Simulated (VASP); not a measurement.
# TiSe2: structure and properties in VASP, part 7 of 7

Aim: relax TiSe2 with PBEsol, compute its properties on that cell and hold them against experiment. The start is a cell from a database of measured crystal structures.

VASP 6.6.1, plane waves and PAW; the level of theory is named at each step.

Still holding for the runs below: This run has no spin polarisation, although Ti can carry a moment. The k-mesh is coarse for a metal. Spin-orbit coupling is off here; it would split degenerate levels.

So far. Step 11 (Starting orbitals for the hybrid): The run ends at a pressure of 0.12 GPa, with forces up to 0.041 eV/Å. Step 12 (Band structure (HSE06)): There is no gap at this level.

## Step 13: Band structure (TB-mBJ)

This step: TB-mBJ, no spin polarisation; plane waves and PAW (Ti_sv, Se) (VASP 6.6.1).

Levels along the symmetry lines show where the bands peak and cross; KPOINTS_OPT computes them in the converged potential. TB-mBJ is a local potential fitted to gaps: it costs far less than a hybrid but gives no energy.

File INCAR:

```
SYSTEM = TiSe2
PREC = Accurate
ENCUT = 400
EDIFF = 1E-06
NELM = 150
ISMEAR = 0
SIGMA = 0.05
LREAL = .FALSE.
ALGO = Normal
METAGGA = MBJ
LASPH = .TRUE.
NBANDS = 25
LORBIT = 11
LWAVE = .FALSE.
LCHARG = .FALSE.
KPAR = 2
```

File POSCAR:

```
TiSe2
1.0
    3.4721689686      0.0000000000      0.0000000000
   -1.7360844843      3.0069865331      0.0000000000
    0.0000000000      0.0000000000      5.9093828376
Ti Se
1 2
Direct
    0.0000000000      0.0000000000      0.0000000000
    0.3333333333      0.6666666667      0.2617671070
    0.6666666667      0.3333333333      0.7382328930
```

File KPOINTS:

```
Automatic mesh
0
Gamma
7 7 4
0 0 0
```

File KPOINTS_OPT:

```
Line mode
16
Line-mode
Reciprocal
  0.00000000   0.00000000   0.00000000 GAMMA
  0.50000000   0.00000000   0.00000000 M

  0.50000000   0.00000000   0.00000000 M
  0.33333333   0.33333333   0.00000000 K

  0.33333333   0.33333333   0.00000000 K
  0.00000000   0.00000000   0.00000000 GAMMA

  0.00000000   0.00000000   0.00000000 GAMMA
  0.00000000   0.00000000   0.50000000 A

  0.00000000   0.00000000   0.50000000 A
  0.50000000   0.00000000   0.50000000 L

  0.50000000   0.00000000   0.50000000 L
  0.33333333   0.33333333   0.50000000 H

  0.33333333   0.33333333   0.50000000 H
  0.00000000   0.00000000   0.50000000 A

  0.50000000   0.00000000   0.50000000 L
  0.50000000   0.00000000   0.00000000 M

  0.33333333   0.33333333   0.00000000 K
  0.33333333   0.33333333   0.50000000 H
```

PAW data sets: Ti_sv and Se (PBE family, release 64).

Started as:

```bash
$ mpirun -np 2 vasp_std
```

What it wrote:

```text
[banner, memory and clock lines left out]
running    2 mpi-ranks, on    1 nodes
 distrk:  each k-point on    1 cores,    2 groups
 distr:  one band on    1 cores,    1 groups

 POSCAR found type information on POSCAR TiSe
 POSCAR found :  2 types and       3 ions
 [... a notice as in an earlier step ...]

 LDA part: xc-table for (None), standard interpolation
 POSCAR, INCAR and KPOINTS ok, starting setup
 FFT: planning ... GRIDC
 FFT: planning ... GRID_SOFT
 FFT: planning ... GRID
 WAVECAR not read
 entering main loop
       N       E                     dE             d eps       ncg     rms          rms(c)
DAV:   1     0.491858995481E+03    0.49186E+03   -0.91480E+03  1400   0.778E+02
DAV:   2     0.305536703099E+03   -0.18632E+03   -0.17646E+03  1499   0.242E+02
DAV:   3     0.291508013760E+03   -0.14029E+02   -0.13732E+02  1859   0.680E+01
DAV:   4     0.291054845682E+03   -0.45317E+00   -0.45162E+00  1694   0.116E+01
DAV:   5     0.291042006104E+03   -0.12840E-01   -0.12837E-01  1780   0.184E+00    0.183E+01
DAV:   6     0.296103997215E+03    0.50620E+01   -0.25106E+01  1438   0.472E+01    0.135E+01
DAV:   7     0.294758807486E+03   -0.13452E+01   -0.46399E+01  1739   0.331E+01    0.984E+00
DAV:   8     0.297337696315E+03    0.25789E+01   -0.13453E+01  1566   0.141E+01    0.519E+00
DAV:   9     0.298029033028E+03    0.69134E+00   -0.65256E+00  1434   0.108E+01    0.353E+00
DAV:  10     0.298548943457E+03    0.51991E+00   -0.33395E+00  1447   0.735E+00    0.211E+00
DAV:  11     0.298743163560E+03    0.19422E+00   -0.16534E+00  1437   0.519E+00    0.166E+00
DAV:  12     0.298894320675E+03    0.15116E+00   -0.11326E+00  1461   0.428E+00    0.164E+00
DAV:  13     0.298784074684E+03   -0.11025E+00   -0.76854E-01  1454   0.339E+00    0.988E-01
DAV:  14     0.298824966981E+03    0.40892E-01   -0.39990E-01  1455   0.243E+00    0.822E-01
DAV:  15     0.298836978101E+03    0.12011E-01   -0.20557E-01  1456   0.176E+00    0.395E-01
DAV:  16     0.298830545560E+03   -0.64325E-02   -0.88260E-02  1460   0.116E+00    0.409E-01
DAV:  17     0.298843606943E+03    0.13061E-01   -0.37990E-02  1505   0.775E-01    0.100E-01
DAV:  18     0.298840327985E+03   -0.32790E-02   -0.15868E-02  1482   0.498E-01    0.236E-01
DAV:  19     0.298844725051E+03    0.43971E-02   -0.66184E-03  1492   0.323E-01    0.287E-02
DAV:  20     0.298842118218E+03   -0.26068E-02   -0.23730E-03  1501   0.197E-01    0.148E-01
DAV:  21     0.298841828739E+03   -0.28948E-03   -0.10396E-03  1480   0.128E-01    0.621E-02
DAV:  22     0.298840127265E+03   -0.17015E-02   -0.31645E-04  1447   0.736E-02    0.103E-01
DAV:  23     0.298840144132E+03    0.16866E-04   -0.13201E-04  1482   0.459E-02    0.734E-02
DAV:  24     0.298839275103E+03   -0.86903E-03   -0.29539E-05  1524   0.241E-02    0.839E-02
DAV:  25     0.298839315693E+03    0.40589E-04   -0.10618E-05  1572   0.132E-02    0.757E-02
DAV:  26     0.298838827652E+03   -0.48804E-03   -0.16679E-06  1538   0.852E-03    0.736E-02
DAV:  27     0.298838894101E+03    0.66448E-04   -0.28118E-07   752   0.270E-03    0.723E-02
DAV:  28     0.298838735719E+03   -0.15838E-03   -0.21696E-06  1047   0.711E-03    0.677E-02
DAV:  29     0.298838674735E+03   -0.60984E-04   -0.52877E-07   708   0.403E-03    0.669E-02
DAV:  30     0.298838608756E+03   -0.65979E-04   -0.56592E-07   703   0.343E-03    0.646E-02
[...]
DAV:  59     0.298836212677E+03   -0.82741E-05   -0.42714E-09   703   0.405E-04    0.278E-03
DAV:  60     0.298836193436E+03   -0.19241E-04   -0.42798E-08   703   0.101E-03    0.211E-03
DAV:  61     0.298836161225E+03   -0.32211E-04   -0.54369E-08   703   0.125E-03    0.143E-03
DAV:  62     0.298836140030E+03   -0.21195E-04   -0.14907E-08   703   0.641E-04    0.123E-03
DAV:  63     0.298836133634E+03   -0.63960E-05   -0.16697E-09   703   0.281E-04    0.119E-03
DAV:  64     0.298836125629E+03   -0.80047E-05   -0.89149E-09   703   0.459E-04    0.891E-04
DAV:  65     0.298836112774E+03   -0.12855E-04   -0.10462E-08   703   0.532E-04    0.581E-04
DAV:  66     0.298836104937E+03   -0.78365E-05   -0.53906E-09   703   0.374E-04    0.367E-04
DAV:  67     0.298836097748E+03   -0.71892E-05   -0.17377E-09   703   0.229E-04    0.242E-04
DAV:  68     0.298836095278E+03   -0.24696E-05   -0.43254E-10   703   0.123E-04    0.195E-04
DAV:  69     0.298836090366E+03   -0.49124E-05   -0.25056E-09   703   0.241E-04    0.430E-05
DAV:  70     0.298836089699E+03   -0.66703E-06   -0.90670E-10   703   0.136E-04
   1 F= 0.29883609E+03 E0= 0.29883683E+03  d E =-.147463E-02
 Start KPOINTS_OPT (optional k-point list driver)
k-point batch [1-28\144]
       N       E                     dE             ncg
DAV:   1    -0.215499016570E+04   -0.17382E+05     1408
DAV:   2    -0.734961041232E+04   -0.51946E+04     1561
DAV:   3    -0.774447423799E+04   -0.39486E+03     1872
DAV:   4    -0.775706092547E+04   -0.12587E+02     1607
DAV:   5    -0.775739177200E+04   -0.33085E+00     1807
DAV:   6    -0.775740024966E+04   -0.84777E-02     1684
DAV:   7    -0.775740050387E+04   -0.25421E-03     1832
DAV:   8    -0.775740051308E+04   -0.92065E-05     1444
DAV:   9    -0.775740051340E+04   -0.32424E-06     1223
[...]
k-point batch [141-144\144]
       N       E                     dE             ncg
DAV:   1     0.184980795824E+05   -0.36020E+04      200
DAV:   2     0.177606189112E+05   -0.73746E+03      233
DAV:   3     0.177031339465E+05   -0.57485E+02      276
DAV:   4     0.177012682903E+05   -0.18657E+01      224
DAV:   5     0.177012169972E+05   -0.51293E-01      220
DAV:   6     0.177012155405E+05   -0.14567E-02      240
DAV:   7     0.177012154953E+05   -0.45164E-04      226
DAV:   8     0.177012154938E+05   -0.15424E-05      240
DAV:   9     0.177012154937E+05   -0.44529E-07      123
```

Run time: 60 s. Hardware: 2 MPI ranks of Intel Xeon 6975P-C (Granite Rapids), shared host; peak memory 0.36 GiB; 2 min of CPU time.

Parts of OUTCAR (step 13):

```text
   NELECT =      24.0000    total number of electrons

 E-fermi :   5.5386

 k-point     1 :       0.0000    0.0000    0.0000
  band No.  band energies     occupation
    ...
      6      -7.2980      2.00000
      7      -0.1102      2.00000
      8       2.9129      2.00000
      9       2.9129      2.00000
     10       5.4871      1.85529
     11       5.8440      0.00000
     12       5.8441      0.00000
     13       6.0792      0.00000
     14       6.0792      0.00000
     15       6.2744      0.00000
    ...

  Total      -48.1417896    -48.1417896    -49.8146413      0.0000000      0.0000000      0.0000000
  in kB    -1250.1391393  -1250.1391393  -1293.5795132      0.0000000      0.0000000      0.0000000
  external PRESSURE =   -1264.6192639 kB  Pullay stress =       0.0000000 kB

 POSITION                                       TOTAL-FORCE (eV/Angst)
 -----------------------------------------------------------------------------------
      0.00000      0.00000      0.00000        -0.000000      0.000000     -0.000000
     -0.00000      2.00466      1.54688         0.000000     -0.000000     -1.315379
      1.73608      1.00233      4.36250        -0.000000      0.000000      1.315379
 -----------------------------------------------------------------------------------
    total drift:                                0.000000     -0.000000      0.000000

  FREE ENERGIE OF THE ION-ELECTRON SYSTEM (eV)
  ---------------------------------------------------
  free  energy   TOTEN  =       298.8360896989 eV

  energy  without entropy=      298.8375643285  energy(sigma->0) =      298.83682701

[... 8 parts as in an earlier step ...]

[... 9 further parts left out ...]
```

This functional is a potential without an energy, so its energies, forces and stress mean nothing and are not read.

This step gave:

```
SCF cycles           : 70
bands                : 25
irreducible k-points : 28
Fermi energy         : 5.539 eV
```

Electronic bands along the path, in eV, zero at the Fermi level; # counts the bands kept:

```
          point     #3     #4     #5     #6     #7    #8    #9   #10
              Γ  -2.63  -0.05   0.31   0.31   0.54  0.54  0.74  3.07
0.47 of the way  -2.82  -2.56  -1.07  -0.89   0.41  1.47  1.50  2.93
              M  -3.05  -3.04  -2.66  -1.62   0.12  1.52  2.04  2.97
0.47 of the way  -3.16  -2.94  -2.85  -2.49   0.90  1.52  1.94  2.71
              K  -4.29  -2.87  -2.87  -2.67   1.41  1.78  1.78  2.28
0.53 of the way  -3.19  -2.57  -2.01  -0.93   0.69  1.52  1.70  2.37
              Γ  -2.63  -0.05   0.31   0.31   0.54  0.54  0.74  3.07
0.53 of the way  -2.59  -1.54   0.15   0.15   0.54  0.54  1.26  3.28
              A  -2.56  -2.56   0.04   0.04   0.53  0.53  1.40  3.45
0.47 of the way  -2.59  -2.59  -1.73  -1.02   0.49  1.56  1.84  2.42
              L  -3.13  -2.89  -1.42  -1.15  -0.12  1.50  1.98  2.83
0.53 of the way  -3.19  -3.17  -2.41  -1.93   0.67  1.57  1.80  2.63
              H  -3.99  -3.48  -2.49  -2.49   1.39  1.39  1.42  3.17
0.53 of the way  -2.80  -2.24  -1.94  -1.69   0.91  1.22  2.03  2.45
              A  -2.56  -2.56   0.04   0.04   0.53  0.53  1.40  3.45
      jump to L  -3.13  -2.89  -1.42  -1.15  -0.12  1.50  1.98  2.83
0.53 of the way  -3.19  -2.78  -2.17  -1.40   0.05  1.51  2.02  3.16
              M  -3.05  -3.04  -2.66  -1.62   0.12  1.52  2.04  2.97
      jump to K  -4.29  -2.87  -2.87  -2.67   1.41  1.78  1.78  2.28
0.47 of the way  -4.37  -2.96  -2.68  -2.68   1.42  1.55  1.55  2.70
              H  -3.99  -3.48  -2.49  -2.49   1.39  1.39  1.42  3.17
```

Of the projections kept (Ti, Se), the largest for each band there; the rest of the weight can lie on other orbitals:

```
point       #3       #4       #5       #6       #7       #8       #9      #10
    Γ  Ti 0.55  Se 0.97  Se 0.97  Se 0.97  Ti 0.98  Ti 0.98  Ti 0.91  Ti 0.54
    M  Se 0.91  Se 0.60  Ti 0.50  Se 0.93  Ti 0.84  Ti 0.99  Ti 0.96  Ti 0.80
    K  Se 0.71  Se 0.74  Se 0.74  Se 0.89  Ti 0.96  Ti 0.86  Ti 0.86  Ti 0.84
    Γ  Ti 0.55  Se 0.97  Se 0.97  Se 0.97  Ti 0.98  Ti 0.98  Ti 0.91  Ti 0.54
    A  Ti 0.56  Ti 0.56  Se 0.98  Se 0.98  Ti 0.97  Ti 0.97  Ti 0.81  Ti 0.52
    L  Se 0.62  Se 0.54  Se 0.93  Se 0.92  Ti 0.90  Ti 0.99  Ti 0.97  Ti 0.69
```

There is no gap at this level.

## Step 14: Results

| Quantity | Value |
| --- | --- |
| relaxed volume | 20.57 Å³/atom |
| relaxed conventional cell a, b, c | 3.472, 3.472, 5.909 Å; angles 90.0, 90.0, 120.0° |
| space group after relaxing, within 0.02 Å | P-3m1 (No. 164) |
| band gap | none, a metal |
| DOS at the Fermi level | 0.849 states/eV/cell |
| highest zone-centre mode | 312 cm⁻¹ |
| band gap (PBEsol + SOC) | none, a metal |
| band gap (HSE06) | none, a metal |
| band gap (TB-mBJ) | none, a metal |

With PBEsol, TiSe2 relaxes to 20.57 Å³/atom in space group P-3m1 (held by the symmetry of the run) and comes out as a metal. Against the listed cell the volume lies -5.1 % (a -1.8 %, c -1.6 %). Zone-centre phonons (PBEsol): The highest mode in this list at Γ, 311.8 cm⁻¹, is mostly motion of Ti (77 % of the kinetic energy). Bands along the symmetry lines (PBEsol + SOC): Of the bands kept, 8 cross the Fermi level on this path (spinor bands, one electron each). Band structure (HSE06): Of the bands kept, 3 cross the Fermi level on this path. Band structure (TB-mBJ): Of the bands kept, 3 cross the Fermi level on this path. The other levels ran on the cell relaxed with PBEsol, and without spin-orbit coupling unless named. The k-sampling is coarse for a metal, so the Fermi level, pressures and the shape of the cell carry errors. Magnetism was not tested. Modes at Γ alone can't show that the crystal is stable at other wave vectors. The bonds form layers, and without a dispersion term the spacing between them, and what depends on it, is unreliable. No search among competing phases was made, and a listed structure need not be the one stable at ambient conditions. All values are for a static lattice at zero temperature.

Comparison with the measured values:

```
              quantity  measured          PBEsol
lattice constant a (Å)    3.5395  3.472 (-1.9 %)
lattice constant c (Å)    6.0082  5.909 (-1.6 %)
```

Measured values from arxiv:1902.02046 (2019).

How well it matches: The lattice constant a is off by -1.9 %: a clear miss. The lattice constant c is off by -1.6 %: fair agreement. The grades are ours: good and fair within 0.7 and 1.5 % for the lattice constant a and 0.8 and 2 % for the lattice constant c. For lattice constants the calculation has a static lattice, without zero-point motion or thermal expansion (measured at up to 300 K).

[Lines on the potential files, build, host, timing and source positions are cut from VASP's logs without a mark.]

[Logs are printed without paths, hosts, clocks, repeated set-up lines and the standing remarks that a program may print on its own settings, such as how far it seeks lower states.]

[Hosts, paths, dates, database ids (printed as entryN), source tags and the programs' standing remarks are cut or masked in the printed files.]

[A measured line is paired with the nearest computed mode of its activity, which favours agreement.]

[In band tables of VASP the shares of atoms and orbitals are scaled to a sum of 1 inside the atoms' spheres.]
